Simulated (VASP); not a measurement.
# Li2ZnCl4 (Fd-3m) in VASP: single point with r2SCAN

Aim: the single point of Li2ZnCl4 with r2SCAN.

Everything below comes from runs of VASP 6.6.1. Logs are shortened: lines on timing, memory, paths and dates and some standing lists are left out, and cuts for length are marked.

### Step 1. The cell of the first run

The structure is cubic, space group Fd-3m (No. 227). Conventional cell: a = 10.520 Å, b = 10.520 Å, c = 10.520 Å, α = 90.00°, β = 90.00°, γ = 90.00°. Li (site symmetry -3m) has 6 Cl at 2.61 Å within 3.4 Å. Zn (site symmetry -43m) has 4 Cl at 2.31 Å within 3.1 Å. Cl (site symmetry 3m) has 1 Zn at 2.31 Å and 3 Li at 2.61 Å within 3.1 Å.

### Step 2. Single point, r2SCAN

POSCAR

```
Li2ZnCl4
1.0
    0.0000000000      5.2601003500      5.2601003500
    5.2601003500      0.0000000000      5.2601003500
    5.2601003500      5.2601003500      0.0000000000
Li Zn Cl
4 2 8
Direct
    0.1250000000      0.1250000000      0.1250000000
    0.6250000000      0.1250000000      0.1250000000
    0.1250000000      0.1250000000      0.6250000000
    0.1250000000      0.6250000000      0.1250000000
    0.7500000000      0.7500000000      0.7500000000
    0.5000000000      0.5000000000      0.5000000000
    0.8767527959      0.8767527959      0.8767527959
    0.8802583876      0.3732472041      0.3732472041
    0.8767527959      0.8767527959      0.3697416124
    0.3732472041      0.8802583876      0.3732472041
    0.3697416124      0.8767527959      0.8767527959
    0.3732472041      0.3732472041      0.3732472041
    0.8767527959      0.3697416124      0.8767527959
    0.3732472041      0.3732472041      0.8802583876
```

INCAR.step1

```
SYSTEM = Li2ZnCl4
PREC     = Accurate       ! precision mode
ENCUT    = 520            ! plane-wave cutoff, eV
ISMEAR   = -1             ! smearing method
SIGMA    = 0.02           ! smearing width, eV
LREAL    = .False.        ! projectors in reciprocal space
LASPH    = .True.         ! aspherical terms in the spheres
NELM     = 100            ! most SCF steps
NBANDS   = 59             ! bands
GGA      = PE             ! functional
ALGO     = Normal         ! electronic algorithm
EDIFF    = 1E-4           ! SCF threshold, eV
LWAVE    = .True.         ! write WAVECAR
LCHARG   = .False.        ! write CHGCAR
```

INCAR.step2

```
SYSTEM = Li2ZnCl4
PREC     = Accurate       ! precision mode
ENCUT    = 520            ! plane-wave cutoff, eV
EDIFF    = 1E-6           ! SCF threshold, eV
ISMEAR   = -1             ! smearing method
SIGMA    = 0.02           ! smearing width, eV
LREAL    = .False.        ! projectors in reciprocal space
LASPH    = .True.         ! aspherical terms in the spheres
NELM     = 100            ! most SCF steps
ALGO     = Normal         ! electronic algorithm
ISIF     = 2              ! what is computed and relaxed
LWAVE    = .False.        ! write WAVECAR
LCHARG   = .False.        ! write CHGCAR
METAGGA  = R2SCAN         ! meta-GGA
LMIXTAU  = .True.       
NBANDS   = 59             ! bands
ISTART   = 1
```

KPOINTS

```
Automatic mesh
0
Gamma
  6 6 6
  0 0 0
```

Potentials or basis: VASP PAW PBE potentials, release 64 (Li_sv, Zn, Cl).

Run with:

```sh
> cat potpaw_PBE.64/Li_sv/POTCAR potpaw_PBE.64/Zn/POTCAR potpaw_PBE.64/Cl/POTCAR > POTCAR
> cp INCAR.step1 INCAR
> mpirun -np 1 vasp_std > vasp.out
> cp INCAR.step2 INCAR
> mpirun -np 1 vasp_std > vasp.out
```

OUTCAR:

```text
SYSTEM = Li2ZnCl4
   PREC = Accurate
   ENCUT = 520
   EDIFF = 1E-6
   ISMEAR = -1
   LREAL = .False.
   LASPH = .True.
   NELM = 100
   ISIF = 2
   METAGGA = R2SCAN
   ISTART = 1

 ion  position               nearest neighbor table
   1  0.125  0.125  0.125-   8 2.61   9 2.61  10 2.61  11 2.61  13 2.61  14 2.61
   2  0.625  0.125  0.125-   7 2.61  12 2.61  10 2.61   9 2.61  13 2.61  14 2.61
   3  0.125  0.125  0.625-   7 2.61  12 2.61  10 2.61  11 2.61   8 2.61  13 2.61
   4  0.125  0.625  0.125-   7 2.61  12 2.61   9 2.61  11 2.61   8 2.61  14 2.61
   5  0.750  0.750  0.750-   9 2.31  11 2.31  13 2.31   7 2.31
   6  0.500  0.500  0.500-   8 2.31  10 2.31  14 2.31  12 2.31
   7  0.877  0.877  0.877-   5 2.31   3 2.61   4 2.61   2 2.61
   8  0.880  0.373  0.373-   6 2.31   1 2.61   4 2.61   3 2.61
   9  0.877  0.877  0.370-   5 2.31   1 2.61   4 2.61   2 2.61
  10  0.373  0.880  0.373-   6 2.31   1 2.61   3 2.61   2 2.61
  11  0.370  0.877  0.877-   5 2.31   1 2.61   4 2.61   3 2.61
  12  0.373  0.373  0.373-   6 2.31   3 2.61   4 2.61   2 2.61
  13  0.877  0.370  0.877-   5 2.31   1 2.61   3 2.61   2 2.61
  14  0.373  0.373  0.880-   6 2.31   1 2.61   4 2.61   2 2.61

  LATTYP: Found a face centered cubic cell.
 ALAT       =    10.5202007000

  Lattice vectors:

 A1 = (   0.0000000000,   5.2601003500,   5.2601003500)
 A2 = (   5.2601003500,   0.0000000000,   5.2601003500)
 A3 = (   5.2601003500,   5.2601003500,   0.0000000000)

Analysis of symmetry for initial positions (statically):
=====================================================================
 Subroutine PRICEL returns:
 Original cell was already a primitive cell.

 Routine SETGRP: Setting up the symmetry group for a
 face centered cubic supercell.

 Subroutine GETGRP returns: Found 48 space group operations
 (whereof 24 operations were pure point group operations)
 out of a pool of 48 trial point group operations.

The static configuration has the point symmetry T_d .
 The point group associated with its full space group is O_h .

Analysis of symmetry for dynamics (positions and initial velocities):
=====================================================================
 Subroutine PRICEL returns:
 Original cell was already a primitive cell.

 Routine SETGRP: Setting up the symmetry group for a
 face centered cubic supercell.

 Subroutine GETGRP returns: Found 48 space group operations
 (whereof 24 operations were pure point group operations)
 out of a pool of 48 trial point group operations.

The dynamic configuration has the point symmetry T_d .
 The point group associated with its full space group is O_h .

 Subroutine INISYM returns: Found 48 space group operations
 (whereof 24 operations are pure point group operations),
 and found     1 'primitive' translations

----------------------------------------------------------------------------------------

                                     Primitive cell

  volume of cell :     291.0798

  direct lattice vectors                    reciprocal lattice vectors
     0.000000000  5.260100350  5.260100350    -0.095055221  0.095055221  0.095055221
     5.260100350  0.000000000  5.260100350     0.095055221 -0.095055221  0.095055221
     5.260100350  5.260100350  0.000000000     0.095055221  0.095055221 -0.095055221

  length of vectors
     7.438905254  7.438905254  7.438905254     0.164640472  0.164640472  0.164640472

  position of ions in fractional coordinates (direct lattice)
     0.125000000  0.125000000  0.125000000
     0.625000000  0.125000000  0.125000000
     0.125000000  0.125000000  0.625000000
     0.125000000  0.625000000  0.125000000
     0.750000000  0.750000000  0.750000000
     0.500000000  0.500000000  0.500000000
     0.876752796  0.876752796  0.876752796
     0.880258388  0.373247204  0.373247204
     0.876752796  0.876752796  0.369741612
     0.373247204  0.880258388  0.373247204
     0.369741612  0.876752796  0.876752796
     0.373247204  0.373247204  0.373247204
     0.876752796  0.369741612  0.876752796
     0.373247204  0.373247204  0.880258388

  ion indices of the primitive-cell ions
   primitive index   ion index
                 1           1
                 2           2
                 3           3
                 4           4
                 5           5
                 6           6
                 7           7
                 8           8
                 9           9
                10          10
                11          11
                12          12
                13          13
                14          14

----------------------------------------------------------------------------------------

 KPOINTS: Automatic mesh

Automatic generation of k-mesh.
 Grid dimensions read from file:
 generate k-points for:    6    6    6

 Generating k-lattice:

  Cartesian coordinates                     Fractional coordinates (reciprocal lattice)
    -0.015842537  0.015842537  0.015842537     0.166666667  0.000000000  0.000000000
     0.015842537 -0.015842537  0.015842537     0.000000000  0.166666667  0.000000000
     0.015842537  0.015842537 -0.015842537     0.000000000  0.000000000  0.166666667

  Length of vectors
     0.027440079  0.027440079  0.027440079

  Shift w.r.t. Gamma in fractional coordinates (k-lattice)
     0.000000000  0.000000000  0.000000000

 Subroutine IBZKPT returns following result:
 ===========================================

 Found     16 irreducible k-points:

 Following reciprocal coordinates:
            Coordinates               Weight
  0.000000  0.000000  0.000000      1.000000
  0.166667  0.000000  0.000000      8.000000
  0.333333  0.000000  0.000000      8.000000
  0.500000  0.000000  0.000000      4.000000
  0.166667  0.166667  0.000000      6.000000
  0.333333  0.166667  0.000000     24.000000
[... 8 lines left out ...]
 -0.333333  0.333333  0.166667     24.000000
 -0.333333  0.500000  0.166667     12.000000
   k-points           NKPTS =     16   k-points in BZ     NKDIM =     16   number of bands    NBANDS=     59
   number of dos      NEDOS =    301   number of ions     NIONS =     14
   total plane-waves  NPLWV = 175616
   dimension x,y,z NGX =    56 NGY =   56 NGZ =   56
   dimension x,y,z NGXF=   112 NGYF=  112 NGZF=  112
   ions per type =               4   2   8
   NGX,Y,Z   is equivalent  to a cutoff of  12.51, 12.51, 12.51 a.u.
   NGXF,Y,Z  is equivalent  to a cutoff of  25.03, 25.03, 25.03 a.u.
 SYSTEM =  Li2ZnCl4
   PREC   = accura    normal or accurate (medium, high low for compatibility)
   ISTART =      1    job   : 0-new  1-cont  2-samecut
   ICHARG =      0    charge: 1-file 2-atom 10-const
   ISPIN  =      1    spin polarized calculation?
   LNONCOLLINEAR =      F non collinear calculations
   LSORBIT =      F    spin-orbit coupling
   LASPH  =      T    aspherical Exc in radial PAW
   ENCUT  =  520.0 eV  38.22 Ry    6.18 a.u.  13.83 13.83 13.83*2*pi/ulx,y,z
   NELM   =    100;   NELMIN=  2; NELMDL=  0     # of ELM steps
   EDIFF  = 0.1E-05   stopping-criterion for ELM
   LREAL  =      F    real-space projection
   EDIFFG = 0.1E-04   stopping-criterion for IOM
   NSW    =      0    number of steps for IOM
   IBRION =     -1    ionic relax: 0-MD 1-quasi-New 2-CG
   NFREE  =      0    steps in history (QN), initial steepest desc. (CG)
   ISIF   =      2    stress and relaxation
   ISYM   =      2    0-nonsym 1-usesym 2-fastsym
   POTIM  = 0.5000    time-step for ionic-motion
   TEBEG  =    0.0;   TEEND  =   0.0 temperature during run
   PSTRESS=    0.0 pullay stress
   NELECT =      92.0000    total number of electrons
   NUPDOWN=      -1.0000    fix difference up-down
   EMIN   =  10.00;   EMAX   =-10.00  energy-range for DOS
   EFERMI =   0.00;   METHOD = LEGACY
   ISMEAR =    -1;   SIGMA  =   0.02  broadening in eV -4-tet -1-fermi 0-gaus
   EFERMI_NEDOS =   21; number of points for ismear=-14 and -15
   IALGO  =     38    algorithm
   IMIX   =      4    mixing-type and parameters
     AMIX     =   0.40;   BMIX     =  1.00
     AMIX_MAG =   1.60;   BMIX_MAG =  1.00
  volume/ion in A,a.u.               =      20.79       140.31
  Fermi-wavevector in a.u.,A,eV,Ry     =   1.115150  2.107329 16.919664  1.243560
  Thomas-Fermi vector in A             =   2.251752
   LORBIT       =      0    0 simple, 1 ext, 2 COOP (PROOUT), +10 PAW based schemes
   METAGGA = R2SCAN    functional components
   LHFCALC =     F    Hartree Fock is set to
   AEXX    =    0.0000 exact exchange contribution
   IVDW    =     0    specifies the selected vdW correction
   LEPSILON=     F    determine dielectric tensor
   LRPA    =     F    only Hartree local field effects (RPA)
 non-spin polarized calculation
  energy-cutoff  :      520.00
  volume of cell :      291.08
 maximum number of plane-waves:      7880
   NGX = 27   NGY = 27   NGZ = 27

 number of electron      92.0000015 magnetization

 Free energy of the ion-electron system (eV)
  ---------------------------------------------------
  ext. energy  EPLUGINS =         0.00000000
  ---------------------------------------------------
  free energy    TOTEN  =      -100.43383099 eV

  energy without entropy =     -100.43383099  energy(sigma->0) =     -100.43383099

 E-fermi :  -0.1342     XC(G=0):  -8.9372

 val. band max:       -0.6962694698   @ k =   0.0000   0.0000   0.0000
 cond. band min:       4.1516540591   @ k =   0.0000   0.0000   0.0000
 fundamental gap:      4.8479235289
 Fermi energy:        -0.1342091480

 k-point     1 :       0.0000    0.0000    0.0000
  band No.  band energies     occupation
      1     -45.7243      2.00000
      2     -45.7232      2.00000
      3     -45.7232      2.00000
      4     -45.7232      2.00000
      5     -14.8280      2.00000
      6     -14.3801      2.00000
[... 50 lines left out ...]
     57       8.7759      0.00000
     58       9.2488      0.00000

 k-point     2 :       0.1667    0.0000    0.0000
  band No.  band energies     occupation
      1     -45.7242      2.00000
      2     -45.7232      2.00000
      3     -45.7232      2.00000
      4     -45.7232      2.00000
      5     -14.7965      2.00000
      6     -14.3831      2.00000
[... 50 lines left out ...]
     57       8.9317      0.00000
     58       9.1109      0.00000
[... 791 lines left out ...]
     57       9.3788      0.00000
     58       9.5286      0.00000

 k-point    16 :      -0.3333    0.5000    0.1667
  band No.  band energies     occupation
      1     -45.7238      2.00000
      2     -45.7238      2.00000
      3     -45.7232      2.00000
      4     -45.7232      2.00000
      5     -14.4795      2.00000
      6     -14.4795      2.00000
[... 50 lines left out ...]
     57       9.3073      0.00000
     58       9.3075      0.00000
 [bands above 58 left out]

------------------------ aborting loop because EDIFF is reached ----------------------------------------

  FORCE on cell =-STRESS in cart. coord.  units (eV):
  Direction    XX          YY          ZZ          XY          YZ          ZX
  --------------------------------------------------------------------------------------
  -------------------------------------------------------------------------------------
  Total       -3.8538990     -3.8538990     -3.8538990      0.0000000     -0.0000000      0.0000000
  in kB      -21.2128406    -21.2128406    -21.2128406      0.0000000     -0.0000000      0.0000000
  external PRESSURE =     -21.2128406 kB  Pullay stress =       0.0000000 kB

 VOLUME and BASIS-vectors are now :
 -----------------------------------------------------------------------------
  energy-cutoff  :      520.00
  volume of cell :      291.08
      direct lattice vectors                 reciprocal lattice vectors
     0.000000000  5.260100350  5.260100350    -0.095055221  0.095055221  0.095055221
     5.260100350  0.000000000  5.260100350     0.095055221 -0.095055221  0.095055221
     5.260100350  5.260100350  0.000000000     0.095055221  0.095055221 -0.095055221

 POSITION                                       TOTAL-FORCE (eV/Angst)
 -----------------------------------------------------------------------------------
      1.31503      1.31503      1.31503        -0.000000     -0.000000     -0.000000
      1.31503      3.94508      3.94508        -0.000000     -0.000000     -0.000000
      3.94508      3.94508      1.31503        -0.000000     -0.000000     -0.000000
      3.94508      1.31503      3.94508        -0.000000     -0.000000     -0.000000
      7.89015      7.89015      7.89015        -0.000000     -0.000000     -0.000000
      5.26010      5.26010      5.26010        -0.000000     -0.000000     -0.000000
      9.22362      9.22362      9.22362         0.012829      0.012829      0.012829
      3.92664      6.59357      6.59357        -0.012829      0.012829      0.012829
      6.55669      6.55669      9.22362        -0.012829     -0.012829      0.012829
      6.59357      3.92664      6.59357         0.012829     -0.012829      0.012829
      9.22362      6.55669      6.55669         0.012829     -0.012829     -0.012829
      3.92664      3.92664      3.92664        -0.012829     -0.012829     -0.012829
      6.55669      9.22362      6.55669        -0.012829      0.012829     -0.012829
      6.59357      6.59357      3.92664         0.012829      0.012829     -0.012829
 -----------------------------------------------------------------------------------
    total drift:                               -0.000000     -0.000000      0.000000

  FREE ENERGIE OF THE ION-ELECTRON SYSTEM (eV)
  ---------------------------------------------------
  free  energy   TOTEN  =      -100.4338309917 eV

  energy  without entropy=     -100.4338309917  energy(sigma->0) =     -100.43383099
```

Run time: 41 min. Hardware: 1 thread of Intel Xeon Platinum 8375C at 2.90GHz (Ice Lake), shared host; peak memory 0.58 GiB.

What came out:

```
Free energy            : -100.4338 eV
Largest force          : 0.022 eV/Å
Band gap on the k mesh : 4.85 eV
```

Forces on the atoms (eV/Å):
```
Li   0.000  0.000  0.000
Li   0.000  0.000  0.000
Li   0.000  0.000  0.000
Li   0.000  0.000  0.000
Zn   0.000  0.000  0.000
Zn   0.000  0.000  0.000
Cl   0.013  0.013  0.013
Cl  -0.013  0.013  0.013
Cl  -0.013 -0.013  0.013
Cl   0.013 -0.013  0.013
Cl   0.013 -0.013 -0.013
Cl  -0.013 -0.013 -0.013
Cl  -0.013  0.013 -0.013
Cl   0.013  0.013 -0.013
```

Caveat: the cutoff is under 1.25 times the usual one of these potentials, so pressure, stress and relaxed cells hold a basis-set (Pulay) error; the PAW data sets were made with another functional, which shifts forces and pressure a little.
